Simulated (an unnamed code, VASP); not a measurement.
# WS2 (Tungstenite) in two plane-wave programs

Wanted: the spread between two codes on one cell, functional and k mesh. The cell is taken from a series of runs on this material, whose earlier steps may have relaxed, scaled, displaced or heated it; both programs get it as it stands. Other levels of theory on this material are compared in a session of their own.

Calculated with the unnamed code; plane waves, with VASP 6.6.1 beside it; PBE with D3(BJ) and PBEsol with D3(BJ).

**1. Set-up**

Symmetry: P6_3/mmc, No. 194, hexagonal system. Conventional cell: a = 3.180 Å, b = 3.180 Å, c = 11.600 Å, α = 90.00°, β = 90.00°, γ = 120.00°. W has 6 S at 2.41 Å nearest. Nearest to S lie 3 W at 2.41 Å. Farther neighbours and most contacts between anions are not listed.

As a file:

```cif
data_structure
_symmetry_space_group_name_H-M 'P6_3/mmc'
_symmetry_Int_Tables_number 194
_cell_length_a 3.1800
_cell_length_b 3.1800
_cell_length_c 11.6000
_cell_angle_alpha 90.000
_cell_angle_beta 90.000
_cell_angle_gamma 120.000
_cell_volume 101.59
loop_
_atom_site_label
_atom_site_type_symbol
_atom_site_symmetry_multiplicity
_atom_site_Wyckoff_symbol
_atom_site_fract_x
_atom_site_fract_y
_atom_site_fract_z
_atom_site_occupancy
W1 W 2 c 0.33333 0.66667 0.25000 1
S1 S 4 f 0.33333 0.66667 0.61530 1
```

**2. The unnamed code: single point, PBE with D3(BJ)**

Unnamed-code runs on PAW files that the input asks for by source.

A single point takes one fixed geometry, so differences don't come from the geometry; what else differs is listed under the comparison.

input.yaml reads:

```yaml
crystal:
  lattice:
    - [3.18, 0.0, 0.0]
    - [-1.59, 2.753960784, 0.0]
    - [0.0, 0.0, 11.6]
  atoms:
    - { symbol: W, position: [0.3333333333, 0.6666666667, 0.2887931034] }
    - { symbol: W, position: [0.6666666667, 0.3333333333, 0.7887931034] }
    - { symbol: S, position: [0.3333333333, 0.6666666667, 0.6540948276] }
    - { symbol: S, position: [0.6666666667, 0.3333333333, 0.1540948276] }
    - { symbol: S, position: [0.3333333333, 0.6666666667, 0.9234913793] }
    - { symbol: S, position: [0.6666666667, 0.3333333333, 0.4234913793] }
kpoints:
  mp_grid: { grid: [12, 12, 2] }
hamiltonian:
  xc: pbe
  pseudopotentials: { kind: paw, source: dft }
  dispersion: d3bj
scf:
  occupations: { method: fixed }
  n_extra_bands: 6
  convergence: { dr2_threshold: 1.0e-09 }
output:
  eigenvalues: true
  forces: true
  stress: true
```

Launch:

```console
dft run input.yaml --threads 16 --pin off --max-ram 73728MiB --backend cpu --events-out ev --progress --plain --runs-dir out
```

Numbers of over 12 decimals in the logs are rounded to 6 here.

The log of the run:

```text
Warning: output.stress: scf.convergence.dr2_threshold = 1e-9 eV is looser than the 6e-10 eV advised for a printed stress (1e-10 eV for each atom of the cell: 6). What an SCF threshold leaves in a stress goes as its square root, and in the free energy as the threshold itself, and one threshold admits the most on a small cell: [figures from the program's tests cut] Set scf.convergence.dr2_threshold to 6e-10 eV or tighter. The threshold is an SCF's pass mark: one that does not reach it within its budget of iterations ends unconverged, or closes short of it on a stop that the run arms, and scf.convergence.dr2_threshold's page says what that costs each kind of run
scf.n_extra_bands = 6 over 40 filled bands (N_el = 80.0): the run solves 46 bands
Engine: dft, aarch64-unknown-linux-gnu
Pseudopotentials: kind: paw
Pseudopotential: W, paw, valence charge 28, recommended cutoff 760 eV (normal), W.paw
Pseudopotential: S, paw, valence charge 6, recommended cutoff 510 eV (normal), S.paw
Functional definition: PBE
  parameter kappa = 0.804
  parameter beta = 0.066725
  exchange = pbe_x(kappa = kappa, mu = beta*pi^2/3)
  correlation = pbe_c(beta = beta)
Crystal: 6 atoms, lattice volume = 101.588 Å³
Basis set: ecut = 760 eV, 4811 PW (Γ), exchange–correlation on 64×64×240 points (8 copies of the dense FFT grid, shifted against one another)
Bands: 46, of which v1, the nominal top of the filled ones, is band 40 counted from 1 (39 counted from 0)
Symmetry: 24 space group operations
Space group: P63/mmc (ITA 194), of the structure as read, at distance tolerance 4.7e-5 Å
k-points: 38 of 288
Non-local potential: W, projectors of the file, l = 0: 3, l = 1: 3, l = 2: 2, l = 3: 3
Non-local potential: S, projectors of the file, l = 0: 2, l = 1: 2, l = 2: 2
PAW form: soft (Blöchl's): semilocal exchange-correlation on the pseudo side does not see the compensation charge
PAW one-centre angular grid: W, 590 points (default); XC on 64 Gauss nodes
PAW one-centre angular grid: S, 110 points (default); XC on 64 Gauss nodes
Initial density: superposition of atomic densities (chi_scale 0.1, normalization cell, long waves kept (reshape's long-wave potential 0.03 eV rms))
Initial wavefunctions: pseudopotential atomic-orbital guess
Functional: x = pbe(κ = 0.804, μ = 0.219515), c = pbe(β = 0.066725)
SCF iter   1: F=—  HF=-39378.626306 eV  |F-HF|=—  |Δ(HF+E_count)|=         —  Δρ=4.20e-2  dr2=3.14e0  ethr=3.10e-3  ⟨swp⟩=5.2  Hψ=6473  notcnv=0  defer=68
preconditioner: auto → Resta (q_TF=auto, 2.622 Å⁻¹)  ε∞=3.6  [insulator: Δε(μ)=0.471 eV  Ē_g=18.344 eV  n_scr=38 (ndim 8)  ℏωp=29.5 eV  f_vac=0.006  ε∞_Penn≈3.6]
SCF iter   2: F=—  HF=-39377.973648 eV  |F-HF|=—  |Δ(HF+E_count)|=   6.53e-1  Δρ=2.39e-2  dr2=5.70e-1  ethr=3.10e-3  ⟨swp⟩=2.8  Hψ=2652  notcnv=0  defer=113
SCF iter   3: F=—  HF=-39377.864387 eV  |F-HF|=—  |Δ(HF+E_count)|=   1.09e-1  Δρ=9.50e-3  dr2=2.05e-1  ethr=7.13e-4  ⟨swp⟩=3.2  Hψ=2588  notcnv=0  defer=144
SCF iter   4: F=—  HF=-39377.838075 eV  |F-HF|=—  |Δ(HF+E_count)|=   2.63e-2  Δρ=3.49e-3  dr2=1.28e-2  ethr=2.56e-4  ⟨swp⟩=3.9  Hψ=2659  notcnv=0  defer=145
SCF iter   5: F=—  HF=-39377.838711 eV  |F-HF|=—  |Δ(HF+E_count)|=   6.35e-4  Δρ=1.27e-3  dr2=1.55e-3  ethr=1.60e-5  ⟨swp⟩=3.2  Hψ=3308  notcnv=0  defer=148
SCF iter   6: F=—  HF=-39377.838676 eV  |F-HF|=—  |Δ(HF+E_count)|=   3.46e-5  Δρ=4.00e-4  dr2=2.14e-4  ethr=1.94e-6  ⟨swp⟩=2.0  Hψ=2988  notcnv=0  defer=149
SCF iter   7: F=—  HF=-39377.838863 eV  |F-HF|=—  |Δ(HF+E_count)|=   1.87e-4  Δρ=1.46e-4  dr2=4.34e-5  ethr=2.67e-7  ⟨swp⟩=3.0  Hψ=3858  notcnv=0  defer=150
SCF iter   8: F=—  HF=-39377.838864 eV  |F-HF|=—  |Δ(HF+E_count)|=   4.48e-7  Δρ=2.62e-5  dr2=1.02e-6  ethr=5.43e-8  ⟨swp⟩=2.0  Hψ=2241  notcnv=0  defer=133
SCF iter   9: F=—  HF=-39377.838509 eV  |F-HF|=—  |Δ(HF+E_count)|=   3.55e-4  Δρ=4.65e-6  dr2=1.94e-8  ethr=1.28e-9  ⟨swp⟩=3.4  Hψ=3881  notcnv=0  defer=72
SCF iter  10: F=—  HF=-39377.838509 eV  |F-HF|=—  |Δ(HF+E_count)|=   2.62e-8  Δρ=1.22e-6  dr2=3.00e-9  ethr=2.43e-11  ⟨swp⟩=2.6  Hψ=3306  notcnv=0  defer=72
SCF iter  11: F=-39377.838509 eV  HF=-39377.838509 eV  |F-HF|=7.28e-11  |Δ(HF+E_count)|=  8.00e-11  Δρ=2.38e-7  dr2=1.11e-10  ethr=1.25e-12  ⟨swp⟩=14.6  Hψ=9724  notcnv=0
SCF 1 converged in 11 iterations: F = -39377.838509 eV  dr2 = 1.11e-10
  greatest PAW one-centre occupation: 0.998 electrons in one spin orbital (limit 2), on the W atom at site 1 (counted from 0), in its partial waves of l = 3
SCF converged after 11 iterations
Free energy (F): -39377.838509 eV
Harris-Foulkes:  -39377.838509 eV  (|F-HF|=7.28e-11)
Internal energy: -39377.838509 eV  (E = F + TS)
E sigma→0 (E₀):  -39377.838509 eV
Fermi energy:    14.448154 eV
--- Per-component energies (eV) ---
  E_band       = -656.082586
  E_kinetic    = 1976.243021
  E_local      = -26567.062902  (includes V_loc(G=0)·N_el)
  E_nonlocal   = 3548.298740
  E_hartree    = 9631.239893
  E_xc         = -866.223915
  E_vxc        = -975.323857  (∫ρ·V_xc dr)
  E_paw        = -17507.272519  (= ΣΔE_a)
  E_vpaw       = 2099.281551  (= ΣTr[D̂ρ^β])
  E_aug_tail   = -0.000079  (compensation charges beyond the density's cutoff)
  E_ewald      = -9590.361412
  E_disp       = -2.699338  (pairwise vdW)
  E_smearing   = -0.000000  (= −TS)
  E_closure    = 0.000000  (closes the sum)
  Σ components = -39377.838509   (vs F -39377.838509, Δ=0.00e0)
--- Forces (eV/Å), atoms counted from 1 ---
  atom   1  W      0.00000000    -0.00000000     0.00000000
  atom   2  W      0.00000000     0.00000000     0.00000000
  atom   3  S      0.00000000     0.00000000     0.11933982
  atom   4  S     -0.00000000    -0.00000000     0.11933982
  atom   5  S      0.00000000     0.00000000    -0.11933982
  atom   6  S     -0.00000000    -0.00000000    -0.11933982
  max |Σ_I F_I| component: 2.45e-16 eV/Å
--- Stress (GPa, compression-positive) ---
       -2.150998       0.000000       0.000000
        0.000000      -2.150998       0.000000
        0.000000       0.000000       3.044926
  P = ⅓ Tr σ = -0.4190 GPa (-4.190 kbar)
--- Band table (eV; the first three rows and the last of 38) ---
  k-point 0: bands = [... 36 lower, 11.9316, 13.0602, 13.3471, 14.4482, 16.3489, 16.3489, 16.3833, 16.3833, ... 2 higher]
  k-point 1: bands = [... 36 lower, 11.8674, 11.8674, 14.2098, 14.2098, 16.3483, 16.3483, 16.3483, 16.3483, ... 2 higher]
  k-point 2: bands = [... 36 lower, 11.9544, 13.0732, 13.3240, 14.0999, 16.2288, 16.2958, 16.3704, 16.3926, ... 2 higher]
  k-point 37: bands = [... 36 lower, 11.1113, 11.1113, 13.4777, 13.4777, 15.3469, 15.3469, 16.7369, 16.7369, ... 2 higher]
```

Run time: 2.2 s. Hardware: 16 threads of Arm Neoverse V2, shared host; peak memory 1.4 GiB.

Reading the cycles: dr2 is the Hartree energy of the density residual (eV), the measure of convergence; HF is the Harris–Foulkes estimate of the energy, which meets the free energy F at convergence.

The run ends at a pressure of -0.42 GPa, with forces up to 0.12 eV/Å.

**3. VASP: single point, PBE with D3(BJ)**

The same cell, functional and mesh now go to VASP, with its own data sets.

Lines of VASP's logs that name or quote its potential files are left out.

INCAR reads:

```
SYSTEM = WS2
PREC = Accurate
ENCUT = 600
EDIFF = 1E-06
NELM = 120
ISMEAR = 0
SIGMA = 0.01
LREAL = .FALSE.
ALGO = Normal
GGA = PE
IVDW = 12
NBANDS = 24
LASPH = .TRUE.
LORBIT = 11
LWAVE = .FALSE.
LCHARG = .FALSE.
ISIF = 2
GGA_COMPAT = .FALSE.
EFERMI = MIDGAP
KPAR = 2
```

POSCAR reads:

```
WS2
1.0
    3.1800000000      0.0000000000      0.0000000000
   -1.5900000000      2.7539607840      0.0000000000
    0.0000000000      0.0000000000     11.6000000000
W S
2 4
Direct
    0.3333333332      0.6666666668      0.2887931034
    0.6666666666      0.3333333334      0.7887931034
    0.3333333332      0.6666666668      0.6540948276
    0.6666666666      0.3333333334      0.1540948275
    0.3333333332      0.6666666668      0.9234913792
    0.6666666666      0.3333333334      0.4234913792
```

KPOINTS reads:

```
Automatic mesh
0
Gamma
12 12 2
0 0 0
```

PAW data sets: W and S (PBE family, release 64).

Launch:

```console
mpirun -np 2 vasp_std
```

The log of the run:

```text
[banner, memory and clock lines left out]
running    2 mpi-ranks, on    1 nodes
 distrk:  each k-point on    1 cores,    2 groups
 distr:  one band on    1 cores,    1 groups

 POSCAR found type information on POSCAR W S
 POSCAR found :  2 types and       6 ions
 LDA part: xc-table for (Slater+PW92), standard interpolation
 POSCAR, INCAR and KPOINTS ok, starting setup
 FFT: planning ... GRIDC
 FFT: planning ... GRID_SOFT
 FFT: planning ... GRID
 WAVECAR not read
 entering main loop
       N       E                     dE             d eps       ncg     rms          rms(c)
DAV:   1     0.206184286863E+03    0.20618E+03   -0.17912E+04  1824   0.150E+03
DAV:   2    -0.333292570936E+02   -0.23951E+03   -0.23068E+03  2440   0.309E+02
DAV:   3    -0.496242764677E+02   -0.16295E+02   -0.16156E+02  2472   0.739E+01
DAV:   4    -0.499901683967E+02   -0.36589E+00   -0.36513E+00  2440   0.126E+01
DAV:   5    -0.499998135420E+02   -0.96451E-02   -0.96412E-02  2544   0.177E+00    0.392E+01
DAV:   6    -0.475575271408E+02    0.24423E+01   -0.11663E+01  2680   0.170E+01    0.180E+01
DAV:   7    -0.472778558298E+02    0.27967E+00   -0.35118E+00  2464   0.109E+01    0.910E+00
DAV:   8    -0.471475068222E+02    0.13035E+00   -0.46461E-01  2616   0.440E+00    0.132E+00
DAV:   9    -0.471429191670E+02    0.45877E-02   -0.65239E-02  2472   0.141E+00    0.547E-01
DAV:  10    -0.471413854815E+02    0.15337E-02   -0.14825E-02  2608   0.704E-01    0.339E-01
DAV:  11    -0.471413596921E+02    0.25789E-04   -0.14983E-03  2528   0.237E-01    0.115E-01
DAV:  12    -0.471413779757E+02   -0.18284E-04   -0.36802E-04  2528   0.120E-01    0.451E-02
DAV:  13    -0.471413827153E+02   -0.47396E-05   -0.18450E-05  2488   0.268E-02    0.129E-02
DAV:  14    -0.471413826146E+02    0.10073E-06   -0.25136E-06  2064   0.886E-03
   1 F= -.49840044E+02 E0= -.49840044E+02  d E =0.000000E+00
```

From OUTCAR (step 3):

```text
ion  position               nearest neighbor table
   1  0.333  0.667  0.289-   6 2.41   6 2.41   6 2.41   4 2.41   4 2.41   4 2.41
   2  0.667  0.333  0.789-   5 2.41   3 2.41   5 2.41   3 2.41   5 2.41   3 2.41
   3  0.333  0.667  0.654-   2 2.41   2 2.41   2 2.41
   4  0.667  0.333  0.154-   1 2.41   1 2.41   1 2.41
   5  0.333  0.667  0.923-   2 2.41   2 2.41   2 2.41
   6  0.667  0.333  0.423-   1 2.41   1 2.41   1 2.41

  LATTYP: Found a hexagonal cell.
 ALAT       =     3.1800000000
 C/A-ratio  =     3.6477987421

 Subroutine GETGRP returns: Found 24 space group operations
 (whereof  6 operations were pure point group operations)

The static configuration has the point symmetry C_3v.
 The point group associated with its full space group is D_6h.

 Found     38 irreducible k-points:

   k-points           NKPTS =     38   k-points in BZ     NKDIM =     38   number of bands    NBANDS=     24

   dimension x,y,z NGX =    28 NGY =   28 NGZ =   96
   dimension x,y,z NGXF=    56 NGYF=   56 NGZF=  192

   ENCUT  =  600.0 eV  44.10 Ry    6.64 a.u.   6.35  6.35 23.17*2*pi/ulx,y,z

   NELECT =      36.0000    total number of electrons

 k-points in reciprocal lattice and weights: Automatic mesh
   0.00000000  0.00000000  0.00000000       0.003
   0.08333333  0.00000000  0.00000000       0.021
   0.16666667 -0.00000000  0.00000000       0.021
   0.25000000  0.00000000  0.00000000       0.021
   0.33333333  0.00000000  0.00000000       0.021
   0.41666667 -0.00000000  0.00000000       0.021
   0.50000000  0.00000000  0.00000000       0.010
   0.08333333  0.08333333  0.00000000       0.021
   0.16666667  0.08333333  0.00000000       0.042
[...]
0.33333333  0.25000000  0.50000000       0.042
   0.33333333  0.33333333  0.50000000       0.007

 average (electrostatic) potential at core
       1 -39.3879       2 -39.3879       3 -85.1786       4 -85.1786       5 -85.1786
       6 -85.1786

 E-fermi :   7.5356

 k-point     1 :       0.0000    0.0000    0.0000
  band No.  band energies     occupation
    ...
     14       4.7191      2.00000
     15       4.7191      2.00000
     16       5.8286      2.00000
     17       6.1294      2.00000
     18       7.1953      2.00000
     19       9.1251      0.00000
     20       9.1251      0.00000
     21       9.1616      0.00000
     22       9.1617      0.00000
     23       9.1807      0.00000
    ...

 k-point     2 :       0.0833    0.0000    0.0000
  band No.  band energies     occupation
    ...
     14       4.5434      2.00000
     15       4.7405      2.00000
     16       5.8409      2.00000
     17       6.1009      2.00000
     18       6.8526      2.00000
     19       9.0043      0.00000
     20       9.0773      0.00000
     21       9.1443      0.00000
     22       9.1750      0.00000
     23       9.2529      0.00000
    ...

 k-point     3 :       0.1667   -0.0000    0.0000
  band No.  band energies     occupation
    ...
     14       4.1314      2.00000
     15       4.6431      2.00000
     16       5.7813      2.00000
     17       5.7899      2.00000
     18       6.0810      2.00000
     19       8.5986      0.00000
     20       8.7631      0.00000
     21       9.0391      0.00000
     22       9.2385      0.00000
     23       9.3410      0.00000
    ...

 Edisp (eV)   -2.69866

  Total      -1.87856    -1.87856     1.47328     0.00000     0.00000     0.00000
  in kB     -29.62742   -29.62742    23.23556     0.00000     0.00000     0.00000
  external pressure =      -12.01 kB  Pullay stress =        0.00 kB

  energy-cutoff  :      600.00
  volume of cell :      101.59
      direct lattice vectors                 reciprocal lattice vectors
     3.180000000  0.000000000  0.000000000     0.314465409  0.181556688  0.000000000
    -1.590000000  2.753960784  0.000000000     0.000000000  0.363113377  0.000000000
     0.000000000  0.000000000 11.600000000     0.000000000  0.000000000  0.086206897

 POSITION                                       TOTAL-FORCE (eV/Angst)
 -----------------------------------------------------------------------------------
     -0.00000      1.83597      3.35000         0.000000     -0.000000     -0.000000
      1.59000      0.91799      9.15000        -0.000000      0.000000      0.000000
     -0.00000      1.83597      7.58750         0.000000     -0.000000      0.187466
      1.59000      0.91799      1.78750        -0.000000      0.000000      0.187466
     -0.00000      1.83597     10.71250         0.000000     -0.000000     -0.187466
      1.59000      0.91799      4.91250        -0.000000      0.000000     -0.187466
 -----------------------------------------------------------------------------------
    total drift:                                0.000001     -0.000001      0.000001

  FREE ENERGIE OF THE ION-ELECTRON SYSTEM (eV)
  ---------------------------------------------------
  free  energy   TOTEN  =       -49.8400442851 eV

  energy  without entropy=      -49.8400442851  energy(sigma->0) =      -49.84004429

 total charge
# of ion       s       p       d       tot
------------------------------------------
    1        0.565   0.706   4.239   5.510
    2        0.565   0.706   4.239   5.510
    3        1.362   2.359   0.000   3.722
    4        1.362   2.359   0.000   3.722
    5        1.362   2.359   0.000   3.722
    6        1.362   2.359   0.000   3.722
--------------------------------------------------
tot          6.578  10.850   8.479  25.907

[... 3 further parts left out ...]
```

The run ends at a pressure of -1.20 GPa, with forces up to 0.19 eV/Å.

**4. Differences**

Known differences besides the potentials themselves: fixed occupations in the unnamed code, narrow Gaussian smearing in VASP; the data sets hold 80 valence electrons in the unnamed code (on PAW files that the input asks for by source) and 36 in VASP; the cutoff is 760 eV in the unnamed code and 600 eV in VASP. Total energies have different zeros and are not compared.

Both answers:

| quantity | unnamed code | VASP | difference |
| --- | --- | --- | --- |
| pressure (GPa) | -0.42 | -1.20 | +0.78 |
| gap on the k mesh (eV) | 0.654 | 0.681 | -0.027 |

Forces (eV/Å; atoms numbered as in POSCAR):

| atom | unnamed code x, y, z | VASP x, y, z |
| --- | --- | --- |
| W1 | 0.000, 0.000, 0.000 | 0.000, 0.000, 0.000 |
| W2 | 0.000, 0.000, 0.000 | 0.000, 0.000, 0.000 |
| S3 | 0.000, 0.000, 0.119 | 0.000, 0.000, 0.187 |
| S4 | 0.000, 0.000, 0.119 | 0.000, 0.000, 0.187 |
| S5 | 0.000, 0.000, -0.119 | 0.000, 0.000, -0.187 |
| S6 | 0.000, 0.000, -0.119 | 0.000, 0.000, -0.187 |

The forces differ by 32 meV/Å r.m.s., which is 36.3 % of the r.m.s. force of 0.088 eV/Å (both taken over all components). A gap on the mesh is an upper bound, since the band edges may lie between its points; neither run holds spin-orbit coupling, which can move the band edges of a compound of W.

(Continued in part 2 of 2.)

[Lines on the potential files, build, host, timing and source positions are cut from VASP's logs without a mark.]

[Logs are printed without paths, hosts, clocks, repeated set-up lines and the standing remarks that a program may print on its own settings, such as how far it seeks lower states.]

[Hosts, paths, dates, database ids (printed as entryN), source tags and the programs' standing remarks are cut or masked in the printed files.]

[VASP runs that did not converge can be left out without a line of their own.]
